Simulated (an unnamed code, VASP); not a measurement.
One calculation of Si, two programs

```
Si
1.0
    -3.31070    3.24836    1.78140
     3.33354   -3.26678    1.85276
     3.17768    3.13376   -1.81325
Si
4
Direct
  0.18886 0.17829 0.35732
  0.83338 0.83691 0.64022
  0.15587 0.80499 0.00312
  0.82189 0.17980 0.99933
```

Change from the starting cell: all atoms moved at random, cell strained at random.

Alike in both runs: task single point; functional PBE; k mesh 10 × 10 × 10; occupations gaussian, width 0.05 eV; no spin polarisation.

|  | VASP | unnamed code |
| --- | --- | --- |
| version | VASP 6.6.1 | unnamed code |
| potentials or method | VASP PAW PBE potentials, release 64 (Si) | scalar-relativistic, plane waves, PAW |
| plane-wave cutoff (eV) | 520 | 420 |
| valence electrons in the cell | 16 | 16 |

The unnamed code gave:

```
gap on the k mesh at the Fermi level (eV)       : none
pressure (GPa)                                  : 14.8
largest component of the traceless stress (GPa) : 3.97
rms of the force components (eV/Å)              : 0.604
```

Problem. Which values does VASP return?

Solution. gap on the k mesh at the Fermi level (eV): none; pressure (GPa): 14.7; largest component of the traceless stress (GPa): 3.97; rms of the force components (eV/Å): 0.603.

Atom by atom the forces differ by 0.001 eV/Å (rms over components). A gap of «none» marks a metal or a gap that the smearing closes.

Caveats: forces of over 1 eV/Å show positions far from the minimum, so gaps and moduli don't describe the material at rest.
